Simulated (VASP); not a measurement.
# Re2C (P6_3/mmc) in VASP: notebook, part 2 of 2

VASP 6.6.1. Earlier steps stand in the parts before.

## 4. Single point, r2SCAN (10.82 Å³/atom)

This run uses another cell than the first one, of 10.82 Å³/atom.

File POSCAR:

```
Re2C
1.0
    2.7831988688      0.0000000000      0.0000000000
   -1.3915994344      2.4103209242      0.0000000000
    0.0000000000      0.0000000000      9.6788702062
Re C
4 2
Direct
    0.3333333333      0.6666666667      0.6080406131
    0.6666666667      0.3333333333      0.1080406131
    0.6666666667      0.3333333333      0.3919593869
    0.3333333333      0.6666666667      0.8919593869
    0.3333333333      0.6666666667      0.2500000000
    0.6666666667      0.3333333333      0.7500000000
```

File INCAR.step1:

```
SYSTEM = Re2C
PREC = Accurate ; ENCUT = 520
ISMEAR = 0 ; SIGMA = 0.1
LREAL = .FALSE. ; LASPH = .TRUE.
NELM = 80 ; NBANDS = 27
GGA = PE ; ALGO = Normal
EDIFF = 1E-4 ; LWAVE = .TRUE.
LCHARG = .FALSE.
```

File INCAR.step2:

```
SYSTEM = Re2C
PREC = Accurate ; ENCUT = 520
EDIFF = 1E-6 ; ISMEAR = 0
SIGMA = 0.1 ; LREAL = .FALSE.
LASPH = .TRUE. ; NELM = 80
ALGO = Normal ; ISIF = 2
LWAVE = .FALSE. ; LCHARG = .TRUE.
METAGGA = R2SCAN ; LMIXTAU = .TRUE.
LELF = .TRUE. ; LVHAR = .TRUE.
NBANDS = 27 ; ISTART = 1
```

File KPOINTS:

```
Automatic mesh
0
G
  15 15 4
  0 0 0
```

Potentials or basis: VASP PAW PBE potentials, release 64 (Re, C).

On the command line:

```bash
$ cat potpaw_PBE.64/Re/POTCAR potpaw_PBE.64/C/POTCAR > POTCAR
$ cp INCAR.step1 INCAR
$ mpirun -np 1 vasp_std > vasp.out
$ cp INCAR.step2 INCAR
$ mpirun -np 1 vasp_std > vasp.out
```

OUTCAR:

```text
SYSTEM = Re2C
   PREC = Accurate
   ENCUT = 520
   EDIFF = 1E-6
   ISMEAR = 0
   LREAL = .FALSE.
   LASPH = .TRUE.
   NELM = 80
   ISIF = 2
   METAGGA = R2SCAN
   ISTART = 1

 ion  position               nearest neighbor table
   1  0.333  0.667  0.608-   6 2.11   6 2.11   6 2.11   3 2.64   3 2.64   3 2.64   4 2.75
   2  0.667  0.333  0.108-   5 2.11   5 2.11   5 2.11   4 2.64   4 2.64   4 2.64   3 2.75
   3  0.667  0.333  0.392-   5 2.11   5 2.11   5 2.11   1 2.64   1 2.64   1 2.64   2 2.75
   4  0.333  0.667  0.892-   6 2.11   6 2.11   6 2.11   2 2.64   2 2.64   2 2.64   1 2.75
[... 933 lines left out ...]
  Total       13.2543743     13.2543743     13.4715985     -0.0000000      0.0000000      0.0000000
  in kB      327.0589502    327.0589502    332.4190741     -0.0000000      0.0000000      0.0000000
  external PRESSURE =     328.8456582 kB  Pullay stress =       0.0000000 kB

 VOLUME and BASIS-vectors are now :
 -----------------------------------------------------------------------------
  energy-cutoff  :      520.00
  volume of cell :       64.93
      direct lattice vectors                 reciprocal lattice vectors
     2.783198869  0.000000000  0.000000000     0.359298795  0.207441256  0.000000000
    -1.391599434  2.410320924  0.000000000     0.000000000  0.414882512  0.000000000
     0.000000000  0.000000000  9.678870206     0.000000000  0.000000000  0.103317844

 POSITION                                       TOTAL-FORCE (eV/Angst)
 -----------------------------------------------------------------------------------
     -0.00000      1.60688      5.88515        -0.000000     -0.000000     -0.235979
      1.39160      0.80344      1.04571        -0.000000     -0.000000     -0.235979
      1.39160      0.80344      3.79372        -0.000000     -0.000000      0.235979
     -0.00000      1.60688      8.63316        -0.000000     -0.000000      0.235979
     -0.00000      1.60688      2.41972         0.000000      0.000000     -0.000000
      1.39160      0.80344      7.25915        -0.000000     -0.000000     -0.000000
 -----------------------------------------------------------------------------------
    total drift:                               -0.000000      0.000000     -0.000000

  FREE ENERGIE OF THE ION-ELECTRON SYSTEM (eV)
  ---------------------------------------------------
  free  energy   TOTEN  =      -229.6046651719 eV

  energy  without entropy=     -229.6000388611  energy(sigma->0) =     -229.60235202
```

OUTCAR.step1:

```text
SYSTEM = Re2C
   PREC = Accurate
   ENCUT = 520
   ISMEAR = 0
   LREAL = .FALSE.
   LASPH = .TRUE.
   NELM = 80
[... 959 lines left out ...]
     -0.00000      1.60688      8.63316         0.000000      0.000000      0.131638
     -0.00000      1.60688      2.41972        -0.000000      0.000000     -0.000000
      1.39160      0.80344      7.25915         0.000000      0.000000     -0.000000
 -----------------------------------------------------------------------------------
    total drift:                               -0.000000      0.000000     -0.000000

  FREE ENERGIE OF THE ION-ELECTRON SYSTEM (eV)
  ---------------------------------------------------
  free  energy   TOTEN  =       -67.7494883354 eV

  energy  without entropy=      -67.7445086136  energy(sigma->0) =      -67.74699847
```

OSZICAR.step1:

```text
N       E                     dE             d eps       ncg     rms          rms(c)
DAV:   1     0.243931289923E+03    0.24393E+03   -0.16346E+04  8342   0.168E+03
DAV:   2    -0.337121247976E+02   -0.27764E+03   -0.25399E+03  8450   0.671E+02
DAV:   3    -0.709155293119E+02   -0.37203E+02   -0.33899E+02  8452   0.359E+02
DAV:   4    -0.741797626349E+02   -0.32642E+01   -0.30768E+01  7321   0.957E+01
DAV:   5    -0.745151768717E+02   -0.33541E+00   -0.32923E+00  7877   0.176E+01    0.883E+01
DAV:   6    -0.684266222199E+02    0.60886E+01   -0.24275E+01  8705   0.745E+01    0.297E+01
DAV:   7    -0.678606094882E+02    0.56601E+00   -0.57575E+00  7297   0.217E+01    0.132E+01
DAV:   8    -0.677715003706E+02    0.89109E-01   -0.52706E-01  7404   0.129E+01    0.588E-01
DAV:   9    -0.677518352228E+02    0.19665E-01   -0.11144E-01  7889   0.376E+00    0.667E-01
DAV:  10    -0.677497515165E+02    0.20837E-02   -0.15228E-02  7452   0.196E+00    0.561E-01
DAV:  11    -0.677495095515E+02    0.24196E-03   -0.18519E-03  7225   0.539E-01    0.672E-02
DAV:  12    -0.677494883354E+02    0.21216E-04   -0.59145E-04  4900   0.370E-01
   1 F= -.67749488E+02 E0= -.67746998E+02  d E =-.497972E-02
```

Run time: 6.2 min. Hardware: 1 thread of Intel Xeon Platinum 8488C (Sapphire Rapids), shared host; peak memory 0.28 GiB.

Results:

- Free energy: -229.6047 eV
- Pressure: 32.9 GPa
- Largest force: 0.236 eV/Å
- Band gap on the k mesh: zero (bands 18 and 19 overlap by 3.68 eV)

Forces in eV/Å, atoms in the order of the input:
```
Re   0.000  0.000 -0.236
Re   0.000  0.000 -0.236
Re   0.000  0.000  0.236
Re   0.000  0.000  0.236
C    0.000  0.000  0.000
C    0.000  0.000  0.000
```

Stress tensor (GPa, compression positive):
```
32.71  0.00  0.00
 0.00 32.71  0.00
 0.00  0.00 33.24
```

Levels at points of the mesh, in eV from the Fermi level:
```tsv
k point	band 16	band 17	band 18	band 19	band 20	band 21
(0.00, 0.00, 0.00)	-2.13	-2.13	-2.01	0.31	0.48	0.48
(0.00, 0.00, 0.50)	-2.38	-1.19	-1.19	-1.19	-1.19	1.01
```

Caveat: the cell stands under pressure; the PAW data sets were made with another functional, which shifts forces and pressure a little; spin-orbit coupling is left out, which moves the levels of the heavy elements.

## 5. Summary

```csv
cell,gap on the mesh (eV),pressure (GPa),largest force (eV/Å)
"a = 2.718, b = 2.718, c = 9.503 Å, angles 90.0, 90.0, 120.0°, 6 atoms",none,75.9,0.30
"a = 2.751, b = 2.751, c = 9.592 Å, angles 90.0, 90.0, 120.0°, 6 atoms",none,52.6,0.26
"a = 2.783, b = 2.783, c = 9.679 Å, angles 90.0, 90.0, 120.0°, 6 atoms",none,32.9,0.24
```

Alike in all rows: task single point; level r2SCAN; potentials or basis VASP PAW PBE potentials, release 64 (Re, C); no spin polarisation; k mesh 15 × 15 × 4; cutoff (eV) 520; smearing gaussian 0.1 eV.

Caveats: the cell stands under pressure; the PAW data sets were made with another functional, which shifts forces and pressure a little; spin-orbit coupling is left out, which moves the levels of the heavy elements.

Total energies depend on the potentials used, so only differences within one code and one set of settings carry meaning.
